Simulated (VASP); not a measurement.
# TiHg (P4/mmm) in VASP: notebook, part 2 of 2

VASP 6.6.1. The steps go on from the part before.

## (4) Single point, r2SCAN (strain +0.000 along x and y, +0.080 along z)

Contents of POSCAR:

```
TiHg
1.0
    3.0090000000      0.0000000000      0.0000000000
    0.0000000000      3.0090000000      0.0000000000
    0.0000000000      0.0000000000      4.3642800000
Ti Hg
1 1
Direct
    0.5000000000      0.5000000000      0.5000000000
    0.0000000000      0.0000000000      0.0000000000
```

Contents of INCAR.step1:

```
SYSTEM = TiHg
PREC = Accurate
ENCUT = 520
ISMEAR = 0
SIGMA = 0.15
LREAL = .False.
LASPH = .True.
NELM = 100
NBANDS = 19
GGA = PE
ALGO = Normal
EDIFF = 1E-4
LWAVE = .True.
LCHARG = .False.
```

Contents of INCAR.step2:

```
SYSTEM = TiHg
PREC = Accurate
ENCUT = 520
EDIFF = 1E-7
ISMEAR = 0
SIGMA = 0.15
LREAL = .False.
LASPH = .True.
NELM = 100
ALGO = Normal
ISIF = 2
LWAVE = .False.
LCHARG = .False.
METAGGA = R2SCAN
LMIXTAU = .True.
NBANDS = 19
ISTART = 1
```

Contents of KPOINTS:

```
Automatic mesh
0
Gamma
  16 16 12
  0 0 0
```

Potentials or basis: VASP PAW PBE potentials, release 64 (Ti_sv, Hg).

Launch:

```console
cat potpaw_PBE.64/Ti_sv/POTCAR potpaw_PBE.64/Hg/POTCAR > POTCAR
cp INCAR.step1 INCAR
mpirun -np 1 vasp_std > vasp.out
cp INCAR.step2 INCAR
mpirun -np 1 vasp_std > vasp.out
```

OUTCAR:

```text
SYSTEM = TiHg
   PREC = Accurate
   ENCUT = 520
   EDIFF = 1E-7
   ISMEAR = 0
   LREAL = .False.
   LASPH = .True.
   NELM = 100
   ISIF = 2
   METAGGA = R2SCAN
   ISTART = 1

 ion  position               nearest neighbor table
   1  0.500  0.500  0.500-   2 3.05   2 3.05   2 3.05   2 3.05   2 3.05   2 3.05   2 3.05   2 3.05

   2  0.000  0.000  0.000-   1 3.05   1 3.05   1 3.05   1 3.05   1 3.05   1 3.05   1 3.05   1 3.05

  LATTYP: Found a simple tetragonal cell.
 ALAT       =     3.0090000000
 C/A-ratio  =     1.4504087737

  Lattice vectors:

 A1 = (   3.0090000000,   0.0000000000,   0.0000000000)
 A2 = (   0.0000000000,   3.0090000000,   0.0000000000)
 A3 = (   0.0000000000,   0.0000000000,   4.3642800000)

Analysis of symmetry for initial positions (statically):
=====================================================================
 Subroutine PRICEL returns:
 Original cell was already a primitive cell.

 Routine SETGRP: Setting up the symmetry group for a
 simple tetragonal supercell.

 Subroutine GETGRP returns: Found 16 space group operations
 (whereof 16 operations were pure point group operations)
 out of a pool of 16 trial point group operations.

[... 161 lines left out ...]
  energy without entropy =      -62.31862323  energy(sigma->0) =      -62.33221054

 E-fermi :   5.6707     XC(G=0): -12.2918

 val. band max:        5.6654542846   @ k =   0.5000   0.1250   0.0833
 cond. band min:       5.6721333044   @ k =   0.4375   0.1250   0.5000
 fundamental gap:      0.0066790197
 Fermi energy:         5.6706728993

 k-point     1 :       0.0000    0.0000    0.0000
  band No.  band energies     occupation
      1     -53.9199      2.00000
      2     -29.3198      2.00000
      3     -28.8800      2.00000
      4     -28.8800      2.00000
      5      -3.7574      2.00000
      6      -3.0984      2.00000
[... 505 lines left out ...]
      6      -2.4513      2.00000
[... 11 lines left out ...]
     18      13.8993      0.00000
     19      14.7267      0.00000

 [... further k-points ...]

------------------------ aborting loop because EDIFF is reached ----------------------------------------

  FORCE on cell =-STRESS in cart. coord.  units (eV):
  Direction    XX          YY          ZZ          XY          YZ          ZX
  --------------------------------------------------------------------------------------
  -------------------------------------------------------------------------------------
  Total       -1.4615795     -1.4615795     -2.2525219      0.0000000      0.0000000      0.0000000
  in kB      -59.2619640    -59.2619640    -91.3319274      0.0000000      0.0000000      0.0000000
  external PRESSURE =     -69.9519518 kB  Pullay stress =       0.0000000 kB

 VOLUME and BASIS-vectors are now :
 -----------------------------------------------------------------------------
  energy-cutoff  :      520.00
  volume of cell :       39.51
      direct lattice vectors                 reciprocal lattice vectors
     3.009000000  0.000000000  0.000000000     0.332336324  0.000000000  0.000000000
     0.000000000  3.009000000  0.000000000     0.000000000  0.332336324  0.000000000
     0.000000000  0.000000000  4.364280000     0.000000000  0.000000000  0.229132870

 POSITION                                       TOTAL-FORCE (eV/Angst)
 -----------------------------------------------------------------------------------
      1.50450      1.50450      2.18214         0.000000      0.000000      0.000000
      0.00000      0.00000      0.00000         0.000000      0.000000      0.000000
 -----------------------------------------------------------------------------------
    total drift:                                0.000000      0.000000     -0.000000

  FREE ENERGIE OF THE ION-ELECTRON SYSTEM (eV)
  ---------------------------------------------------
  free  energy   TOTEN  =       -62.3457978449 eV

  energy  without entropy=      -62.3186232254  energy(sigma->0) =      -62.33221054
```

OUTCAR.step1:

```text
SYSTEM = TiHg
   PREC = Accurate
   ENCUT = 520
   ISMEAR = 0
   LREAL = .False.
   LASPH = .True.
[... 752 lines left out ...]
      1.50450      1.50450      2.18214         0.000000      0.000000      0.000000
      0.00000      0.00000      0.00000         0.000000      0.000000      0.000000
 -----------------------------------------------------------------------------------
    total drift:                                0.000000      0.000000     -0.000000

  FREE ENERGIE OF THE ION-ELECTRON SYSTEM (eV)
  ---------------------------------------------------
  free  energy   TOTEN  =        -7.9949134651 eV

  energy  without entropy=       -7.9638469115  energy(sigma->0) =       -7.97938019
```

OSZICAR.step1:

```text
N       E                     dE             d eps       ncg     rms          rms(c)
DAV:   1     0.236048372316E+03    0.23605E+03   -0.12945E+04 11989   0.143E+03
DAV:   2     0.714295631580E+01   -0.22891E+03   -0.22276E+03 12137   0.397E+02
DAV:   3    -0.868424590575E+01   -0.15827E+02   -0.15605E+02 20023   0.961E+01
DAV:   4    -0.919991037196E+01   -0.51566E+00   -0.51070E+00 14015   0.139E+01
DAV:   5    -0.921099033215E+01   -0.11080E-01   -0.11076E-01 14345   0.193E+00    0.894E+00
DAV:   6    -0.813193896777E+01    0.10791E+01   -0.45909E+00 12811   0.197E+01    0.334E+00
DAV:   7    -0.802308169780E+01    0.10886E+00   -0.78872E-01 13581   0.758E+00    0.344E+00
DAV:   8    -0.799665194376E+01    0.26430E-01   -0.10669E-01 13341   0.280E+00    0.153E+00
DAV:   9    -0.799477206325E+01    0.18799E-02   -0.12045E-02 13554   0.111E+00    0.168E-01
DAV:  10    -0.799491834662E+01   -0.14628E-03   -0.11225E-03 17112   0.279E-01    0.799E-02
DAV:  11    -0.799491346510E+01    0.48815E-05   -0.27181E-04 10685   0.140E-01
   1 F= -.79949135E+01 E0= -.79793802E+01  d E =-.310666E-01
```

Wall time 5.7 min (1 thread of Intel Xeon Platinum 8488C (Sapphire Rapids), shared host); peak memory 0.35 GiB.

What came out:

```
Free energy            : -62.3458 eV
Pressure               : -7.0 GPa
Band gap on the k mesh : zero (bands 12 and 13 overlap by 1.12 eV)
```

Stress tensor (GPa, compression positive):
```
-5.93  0.00  0.00
 0.00 -5.93  0.00
 0.00  0.00 -9.13
```

Levels at points of the mesh, in eV from the Fermi level:
```tsv
k point	band 10	band 11	band 12	band 13	band 14	band 15
(0.00, 0.00, 0.00)	-6.69	-0.62	-0.59	0.26	1.96	1.96
(0.50, 0.00, 0.00)	-3.50	-3.48	-1.19	-0.34	1.57	1.88
(0.50, 0.50, 0.00)	-1.88	0.56	0.56	0.98	0.98	1.54
(0.00, 0.00, 0.50)	-6.68	-4.89	-0.78	0.50	1.46	1.46
(0.50, 0.00, 0.50)	-3.57	-1.71	-0.90	-0.44	1.84	1.84
(0.50, 0.50, 0.50)	-1.83	-1.40	-1.40	1.39	1.58	3.19
```

Caveat: the cell differs from its parent crystal (strain +0.000 along x and y, +0.080 along z); the cell stands under tension; the PAW data sets were made with another functional, which shifts forces and pressure a little; spin-orbit coupling is left out, which moves the levels of the heavy elements.

## (5) Single point, r2SCAN (strain +0.080 along x and y, +0.000 along z)

Contents of POSCAR:

```
TiHg
1.0
    3.2497200000      0.0000000000      0.0000000000
    0.0000000000      3.2497200000      0.0000000000
    0.0000000000      0.0000000000      4.0410000000
Ti Hg
1 1
Direct
    0.5000000000      0.5000000000      0.5000000000
    0.0000000000      0.0000000000      0.0000000000
```

Contents of INCAR.step1:

```
SYSTEM = TiHg
PREC = Accurate ; ENCUT = 520
ISMEAR = 0 ; SIGMA = 0.15
LREAL = .False. ; LASPH = .True.
NELM = 80 ; NBANDS = 19
GGA = PE ; ALGO = Normal
EDIFF = 1E-4 ; LWAVE = .True.
LCHARG = .False.
```

Contents of INCAR.step2:

```
SYSTEM = TiHg
PREC = Accurate ; ENCUT = 520
EDIFF = 1E-7 ; ISMEAR = 0
SIGMA = 0.15 ; LREAL = .False.
LASPH = .True. ; NELM = 80
ALGO = Normal ; ISIF = 2
LWAVE = .False. ; LCHARG = .True.
METAGGA = R2SCAN ; LMIXTAU = .True.
LELF = .True. ; LVHAR = .True.
NBANDS = 19 ; ISTART = 1
```

Contents of KPOINTS:

```
regular mesh
0
Gamma
  16 16 12
  0 0 0
```

Potentials or basis: VASP PAW PBE potentials, release 64 (Ti_sv, Hg).

Launch:

```console
cat potpaw_PBE.64/Ti_sv/POTCAR potpaw_PBE.64/Hg/POTCAR > POTCAR
cp INCAR.step1 INCAR
mpirun -np 1 vasp_std > vasp.out
cp INCAR.step2 INCAR
mpirun -np 1 vasp_std > vasp.out
```

OUTCAR:

```text
SYSTEM = TiHg
   PREC = Accurate
   ENCUT = 520
   EDIFF = 1E-7
   ISMEAR = 0
   LREAL = .False.
   LASPH = .True.
   NELM = 80
   ISIF = 2
   METAGGA = R2SCAN
   ISTART = 1

 ion  position               nearest neighbor table
   1  0.500  0.500  0.500-   2 3.06   2 3.06   2 3.06   2 3.06   2 3.06   2 3.06   2 3.06   2 3.06

   2  0.000  0.000  0.000-   1 3.06   1 3.06   1 3.06   1 3.06   1 3.06   1 3.06   1 3.06   1 3.06

  LATTYP: Found a simple tetragonal cell.
 ALAT       =     3.2497200000
 C/A-ratio  =     1.2434917470

  Lattice vectors:

 A1 = (   3.2497200000,   0.0000000000,   0.0000000000)
 A2 = (   0.0000000000,   3.2497200000,   0.0000000000)
 A3 = (   0.0000000000,   0.0000000000,   4.0410000000)

Analysis of symmetry for initial positions (statically):
=====================================================================
 Subroutine PRICEL returns:
 Original cell was already a primitive cell.

 Routine SETGRP: Setting up the symmetry group for a
 simple tetragonal supercell.

 Subroutine GETGRP returns: Found 16 space group operations
 (whereof 16 operations were pure point group operations)
 out of a pool of 16 trial point group operations.

The static configuration has the point symmetry D_4h.

Analysis of symmetry for dynamics (positions and initial velocities):
=====================================================================
 Subroutine PRICEL returns:
 Original cell was already a primitive cell.

 Routine SETGRP: Setting up the symmetry group for a
 simple tetragonal supercell.

 Subroutine GETGRP returns: Found 16 space group operations
 (whereof 16 operations were pure point group operations)
 out of a pool of 16 trial point group operations.

The dynamic configuration has the point symmetry D_4h.

 Subroutine INISYM returns: Found 16 space group operations
 (whereof 16 operations are pure point group operations),
 and found     1 'primitive' translations

----------------------------------------------------------------------------------------

[... 111 lines left out ...]
     AMIX     =   0.40;   BMIX     =  1.00
     AMIX_MAG =   1.60;   BMIX_MAG =  1.00
  volume/ion in A,a.u.               =      21.34       143.99
  Fermi-wavevector in a.u.,A,eV,Ry     =   1.351300  2.553586 24.844385  1.826011
  Thomas-Fermi vector in A             =   2.478733
   LORBIT       =      0    0 simple, 1 ext, 2 COOP (PROOUT), +10 PAW based schemes
   METAGGA = R2SCAN    functional components
   LHFCALC =     F    Hartree Fock is set to
   AEXX    =    0.0000 exact exchange contribution
   IVDW    =     0    specifies the selected vdW correction
   LEPSILON=     F    determine dielectric tensor
   LRPA    =     F    only Hartree local field effects (RPA)
 non-spin polarized calculation
 Gauss-broadening in eV      SIGMA  =   0.15
  energy-cutoff  :      520.00
  volume of cell :       42.68
 maximum number of plane-waves:      1166
   NGX = 13   NGY = 13   NGZ = 15

 number of electron      24.0000006 magnetization

 Free energy of the ion-electron system (eV)
  ---------------------------------------------------
  ext. energy  EPLUGINS =         0.00000000
  ---------------------------------------------------
  free energy    TOTEN  =       -62.14746949 eV

  energy without entropy =      -62.11338049  energy(sigma->0) =      -62.13042499

 E-fermi :   4.9856     XC(G=0): -11.8773

 val. band max:        4.9837412478   @ k =   0.1875   0.0625   0.0000
 cond. band min:       4.9872594919   @ k =   0.2500   0.1250   0.4167
 fundamental gap:      0.0035182440
 Fermi energy:         4.9855719091

 k-point     1 :       0.0000    0.0000    0.0000
  band No.  band energies     occupation
      1     -54.8509      2.00000
      2     -30.1827      2.00000
      3     -29.9006      2.00000
      4     -29.9006      2.00000
      5      -3.7773      2.00000
      6      -3.1569      2.00000
[... 505 lines left out ...]
      6      -2.6686      2.00000
[... 11 lines left out ...]
     18      13.4532      0.00000
     19      14.7356      0.00000

 [... further k-points ...]

------------------------ aborting loop because EDIFF is reached ----------------------------------------

  FORCE on cell =-STRESS in cart. coord.  units (eV):
  Direction    XX          YY          ZZ          XY          YZ          ZX
  --------------------------------------------------------------------------------------
  -------------------------------------------------------------------------------------
  Total       -3.4097387     -3.4097387     -2.8296981      0.0000000      0.0000000      0.0000000
  in kB     -128.0120761   -128.0120761   -106.2355695      0.0000000      0.0000000      0.0000000
  external PRESSURE =    -120.7532405 kB  Pullay stress =       0.0000000 kB

 VOLUME and BASIS-vectors are now :
 -----------------------------------------------------------------------------
  energy-cutoff  :      520.00
  volume of cell :       42.68
      direct lattice vectors                 reciprocal lattice vectors
     3.249720000  0.000000000  0.000000000     0.307718819  0.000000000  0.000000000
     0.000000000  3.249720000  0.000000000     0.000000000  0.307718819  0.000000000
     0.000000000  0.000000000  4.041000000     0.000000000  0.000000000  0.247463499

 POSITION                                       TOTAL-FORCE (eV/Angst)
 -----------------------------------------------------------------------------------
      1.62486      1.62486      2.02050         0.000000      0.000000      0.000000
      0.00000      0.00000      0.00000         0.000000      0.000000      0.000000
 -----------------------------------------------------------------------------------
    total drift:                                0.000000      0.000000     -0.000000

  FREE ENERGIE OF THE ION-ELECTRON SYSTEM (eV)
  ---------------------------------------------------
  free  energy   TOTEN  =       -62.1474694860 eV

  energy  without entropy=      -62.1133804896  energy(sigma->0) =      -62.13042499
```

OSZICAR.step1:

```text
N       E                     dE             d eps       ncg     rms          rms(c)
DAV:   1     0.235238065633E+03    0.23524E+03   -0.12890E+04 12034   0.141E+03
DAV:   2     0.709228813338E+01   -0.22815E+03   -0.22211E+03 12118   0.392E+02
DAV:   3    -0.866627648867E+01   -0.15759E+02   -0.15571E+02 19620   0.958E+01
DAV:   4    -0.924189601784E+01   -0.57562E+00   -0.57082E+00 14273   0.143E+01
DAV:   5    -0.925531103407E+01   -0.13415E-01   -0.13412E-01 14198   0.209E+00    0.843E+00
DAV:   6    -0.803606920837E+01    0.12192E+01   -0.70124E+00 12819   0.219E+01    0.316E+00
DAV:   7    -0.788082642493E+01    0.15524E+00   -0.12864E+00 13110   0.100E+01    0.298E+00
DAV:   8    -0.785501485462E+01    0.25812E-01   -0.11045E-01 13378   0.266E+00    0.143E+00
DAV:   9    -0.785318042831E+01    0.18344E-02   -0.11586E-02 13790   0.118E+00    0.144E-01
DAV:  10    -0.785315255505E+01    0.27873E-04   -0.19235E-03 15598   0.353E-01    0.779E-02
DAV:  11    -0.785318109856E+01   -0.28544E-04   -0.40855E-04 11064   0.169E-01
   1 F= -.78531811E+01 E0= -.78342463E+01  d E =-.378695E-01
```

Wall time 5.4 min (1 thread of Intel Xeon Platinum 8488C (Sapphire Rapids), shared host); peak memory 0.37 GiB.

What came out:

```yaml
Free_energy: -62.1475 eV
Pressure: -12.1 GPa
Band_gap_on_the_k_mesh: zero (bands 12 and 13 overlap by 0.80 eV)
```

Stress tensor (GPa, compression positive):
```
-12.80   0.00   0.00
  0.00 -12.80   0.00
  0.00   0.00 -10.62
```

Levels at points of the mesh, in eV from the Fermi level:
```csv
k point,band 9,band 10,band 11,band 12,band 13,band 14,band 15,band 16
"(0.00, 0.00, 0.00)",-7.09,-6.82,-0.36,-0.12,1.60,1.60,2.00,2.15
"(0.50, 0.00, 0.00)",-6.97,-4.21,-3.53,-0.55,-0.26,1.09,1.45,2.79
"(0.50, 0.50, 0.00)",-6.30,-2.62,-0.12,-0.12,0.98,1.04,1.04,2.39
"(0.00, 0.00, 0.50)",-6.80,-6.15,-4.36,-0.59,0.92,0.92,1.11,2.08
"(0.50, 0.00, 0.50)",-6.82,-3.93,-1.38,-0.96,-0.22,1.56,1.58,1.71
"(0.50, 0.50, 0.50)",-6.29,-1.62,-1.51,-1.51,0.12,1.58,2.40,5.37
```

Caveat: the cell differs from its parent crystal (strain +0.080 along x and y, +0.000 along z); the cell stands under tension; the PAW data sets were made with another functional, which shifts forces and pressure a little; spin-orbit coupling is left out, which moves the levels of the heavy elements.

## (6) Single point, r2SCAN (strain -0.080 along x and y, -0.080 along z)

Contents of POSCAR:

```
TiHg
1.0
    2.7682800000      0.0000000000      0.0000000000
    0.0000000000      2.7682800000      0.0000000000
    0.0000000000      0.0000000000      3.7177200000
Ti Hg
1 1
Direct
    0.5000000000      0.5000000000      0.5000000000
    0.0000000000      0.0000000000      0.0000000000
```

Contents of INCAR.step1:

```
SYSTEM = TiHg
ALGO = Normal
EDIFF = 1E-4
ENCUT = 520
GGA = PE
ISMEAR = 0
LASPH = .True.
LCHARG = .False.
LREAL = .False.
LWAVE = .True.
NBANDS = 19
NELM = 80
PREC = Accurate
SIGMA = 0.15
```

Contents of INCAR.step2:

```
SYSTEM = TiHg
ALGO = Normal
EDIFF = 1E-6
ENCUT = 520
ISIF = 2
ISMEAR = 0
ISTART = 1
LASPH = .True.
LCHARG = .False.
LMIXTAU = .True.
LREAL = .False.
LWAVE = .False.
METAGGA = R2SCAN
NBANDS = 19
NELM = 80
PREC = Accurate
SIGMA = 0.15
```

Contents of KPOINTS:

```
k-points
0
Gamma
  16 16 12
  0 0 0
```

Potentials or basis: VASP PAW PBE potentials, release 64 (Ti_sv, Hg).

Launch:

```console
cat potpaw_PBE.64/Ti_sv/POTCAR potpaw_PBE.64/Hg/POTCAR > POTCAR
cp INCAR.step1 INCAR
mpirun -np 1 vasp_std > vasp.out
cp INCAR.step2 INCAR
mpirun -np 1 vasp_std > vasp.out
```

It took 2.9 min on 1 thread of Intel Xeon 6975P-C (Granite Rapids), shared host; peak memory 0.3 GiB.

It converged, with:

```
Free energy            : -61.2342 eV
Pressure               : 57.6 GPa
Band gap on the k mesh : zero (bands 12 and 13 overlap by 1.72 eV)
```

Stress tensor (GPa, compression positive):
```
56.02  0.00  0.00
 0.00 56.02  0.00
 0.00  0.00 60.72
```

Levels at points of the mesh, in eV from the Fermi level:
| k point | band 8 | band 9 | band 10 | band 11 | band 12 | band 13 | band 14 | band 15 | band 16 | band 17 |
| --- | --- | --- | --- | --- | --- | --- | --- | --- | --- | --- |
| (0.00, 0.00, 0.00) | -8.26 | -8.26 | -7.47 | -0.78 | -0.13 | 1.60 | 2.90 | 2.90 | 3.75 | 10.70 |
| (0.50, 0.00, 0.00) | -8.60 | -7.92 | -4.96 | -3.41 | -1.68 | -0.80 | 1.69 | 2.46 | 5.11 | 10.64 |
| (0.50, 0.50, 0.00) | -9.26 | -6.31 | -2.17 | 0.20 | 0.20 | 1.96 | 1.96 | 2.28 | 4.52 | 6.86 |
| (0.00, 0.00, 0.50) | -8.13 | -7.51 | -7.44 | -5.76 | -1.33 | 1.03 | 1.63 | 1.63 | 3.62 | 15.26 |
| (0.50, 0.00, 0.50) | -8.19 | -8.16 | -3.88 | -2.48 | -0.97 | -0.27 | 2.55 | 2.93 | 3.01 | 5.55 |
| (0.50, 0.50, 0.50) | -7.78 | -6.31 | -3.13 | -2.62 | -2.62 | 2.35 | 2.86 | 4.52 | 7.50 | 7.50 |

Caveat: the cell differs from its parent crystal (strain -0.080 along x and y, -0.080 along z); the cell stands under pressure; the PAW data sets were made with another functional, which shifts forces and pressure a little; spin-orbit coupling is left out, which moves the levels of the heavy elements.

## (7) Summary

```tsv
cell	gap on the mesh (eV)	pressure (GPa)
a = 2.889, b = 2.889, c = 4.364 Å, 2 atoms	none	1.6
a = 3.250, b = 3.250, c = 3.718 Å, 2 atoms	none	-5.9
a = 3.009, b = 3.009, c = 4.364 Å, 2 atoms	none	-7.0
a = 3.250, b = 3.250, c = 4.041 Å, 2 atoms	none	-12.1
a = 2.768, b = 2.768, c = 3.718 Å, 2 atoms	none	57.6
```

Alike in all rows: task single point; level r2SCAN; potentials or basis VASP PAW PBE potentials, release 64 (Ti_sv, Hg); no spin polarisation; k mesh 16 × 16 × 12; cutoff (eV) 520; smearing gaussian 0.15 eV.

Caveats: the PAW data sets were made with another functional, which shifts forces and pressure a little; spin-orbit coupling is left out, which moves the levels of the heavy elements; the cell stands under tension (at least some runs); the stress differs along the axes, from -3 to 4 GPa (at least some runs); the cell stands under pressure (at least some runs).

Absolute energies hang on the potentials; compare differences alone.
